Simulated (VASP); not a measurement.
A calculation with VASP 6.6.1 of EuAgSeF (ASE script, structure from a P1 CIF):

File run.py:

```python
from ase.calculators.vasp import Vasp
from ase.dft.bandgap import bandgap
from ase.io import read

atoms = read('EuAgSeF.cif')
atoms.set_initial_magnetic_moments([7.0, 7.0, 0.0, 0.0, 0.0, 0.0, 0.0, 0.0])
calc = Vasp(
    directory='calc',
    xc='rpbe',
    pp='PBE',
    setups={'base': 'minimal'},
    prec='Accurate',
    encut=520,
    ediff=1e-06,
    ismear=0,
    sigma=0.02,
    lreal=False,
    lasph=True,
    nelm=150,
    algo='Normal',
    isif=2,
    lwave=False,
    lcharg=False,
    ispin=2,
    lorbit=11,
    lmaxmix=6,
    kpts=[7, 7, 3],
    gamma=True,
)
atoms.calc = calc

print('energy (eV):', atoms.get_potential_energy())
print('free energy (eV):', atoms.get_potential_energy(force_consistent=True))
print('forces (eV/A):')
print(atoms.get_forces())
print('stress (eV/A^3, Voigt):', atoms.get_stress())
print('Fermi level (eV):', calc.get_fermi_level())
print('moment (muB):', atoms.get_magnetic_moment())
print('site moments (muB):', atoms.get_magnetic_moments())
gap, top, bottom = bandgap(calc)
print('band gap (eV):', gap, 'from (spin, k, band)', top, 'to', bottom)
```

Contents of EuAgSeF.cif:

```cif
data_EuAgSeF
_cell_length_a 4.15427000
_cell_length_b 4.15427000
_cell_length_c 9.21830000
_cell_angle_alpha 90.00000000
_cell_angle_beta 90.00000000
_cell_angle_gamma 90.00000000
_space_group_name_H-M_alt 'P1'
_space_group_name_Hall 'P 1'
_space_group_IT_number 1
loop_
_space_group_symop_operation_xyz
'x,y,z'
loop_
_atom_site_label
_atom_site_type_symbol
_atom_site_symmetry_multiplicity
_atom_site_Wyckoff_symbol
_atom_site_fract_x
_atom_site_fract_y
_atom_site_fract_z
_atom_site_occupancy
Eu1 Eu 1 a 0.0000000000 0.5000000000 0.6524200000 1
Eu2 Eu 1 a 0.5000000000 0.0000000000 0.3475800000 1
Ag1 Ag 1 a 0.5000000000 0.5000000000 0.0000000000 1
Ag2 Ag 1 a 0.0000000000 0.0000000000 0.0000000000 1
Se1 Se 1 a 0.5000000000 0.0000000000 0.8032000000 1
Se2 Se 1 a 0.0000000000 0.5000000000 0.1968000000 1
F1 F 1 a 0.5000000000 0.5000000000 0.5000000000 1
F2 F 1 a 0.0000000000 0.0000000000 0.5000000000 1
```

Potentials or basis: VASP PAW PBE potentials, release 64 (Eu, Ag, Se, F).

The run is started by

```console
$ python run.py
```

Problem. Write the same calculation in another form: native input, structure from a POSCAR.

Solution. As run:

Contents of INCAR:

```
SYSTEM = EuAgSeF
PREC = Accurate ; ENCUT = 520
EDIFF = 1E-7 ; ISMEAR = 0
SIGMA = 0.02 ; LREAL = .FALSE.
LASPH = .TRUE. ; NELM = 120
ALGO = Normal ; ISIF = 2
LWAVE = .FALSE. ; LCHARG = .FALSE.
ISPIN = 2 ; MAGMOM = 7 7 0 0 0 0 0 0
LORBIT = 11 ; LMAXMIX = 6
GGA = RP
```

KPOINTS

```
regular mesh
0
G
  7 7 3
  0 0 0
```

File POSCAR:

```
EuAgSeF
4.1543
    0.999992778567      0.000000000000      0.000000000000
    0.000000000000      0.999992778567      0.000000000000
    0.000000000000      0.000000000000      2.218977926486
Eu Ag Se F
2 2 2 2
Direct
    0.0000000000      0.5000000000      0.6524200000
    0.5000000000      0.0000000000      0.3475800000
    0.5000000000      0.5000000000      0.0000000000
    0.0000000000      0.0000000000      0.0000000000
    0.5000000000      0.0000000000      0.8032000000
    0.0000000000      0.5000000000      0.1968000000
    0.5000000000      0.5000000000      0.5000000000
    0.0000000000      0.0000000000      0.5000000000
```

Potentials or basis: VASP PAW PBE potentials, release 64 (Eu, Ag, Se, F).

Launch:

```sh
$ cat potpaw_PBE.64/Eu/POTCAR potpaw_PBE.64/Ag/POTCAR potpaw_PBE.64/Se/POTCAR potpaw_PBE.64/F/POTCAR > POTCAR
$ mpirun -np 1 vasp_std > vasp.out
```

Both were run:

|  | ASE script, structure from a P1 CIF | native input, structure from a POSCAR |
| --- | --- | --- |
| Pressure | 4.3 GPa | 4.3 GPa |
| Largest force | 0.529 eV/Å | 0.529 eV/Å |
| Band gap on the k mesh | none (metal or under the smearing width) | none (metal or under the smearing width) |
| Net moment | 13.97 μB per cell | 13.97 μB per cell |
| Site moments | Eu +6.62; Ag +0.01; Se -0.01; F -0.01 μB | Eu +6.62; Ag +0.01; Se -0.01; F -0.01 μB |
| Valence electrons inside the program's atomic spheres | Eu 14.80; Ag 9.86; Se 3.85; F 6.12 | Eu 14.80; Ag 9.86; Se 3.85; F 6.12 |

Keys that steer only the numerical path or the files written may differ.

Caveat: the PAW data sets were made with another functional, which shifts forces and pressure a little; spin-orbit coupling is left out, which moves the levels of the heavy elements; without U or exact exchange the f levels are misplaced, which can close gaps and shift moments and volumes.

Cost: of two timed runs behind this (RPBE single point; inputs of 8 atoms), the shorter took 5.7 min of wall time and the longer 8 min, on one MPI rank of Intel Xeon Platinum 8559C (Emerald Rapids). The hosts were shared with other jobs, which can slow a run.
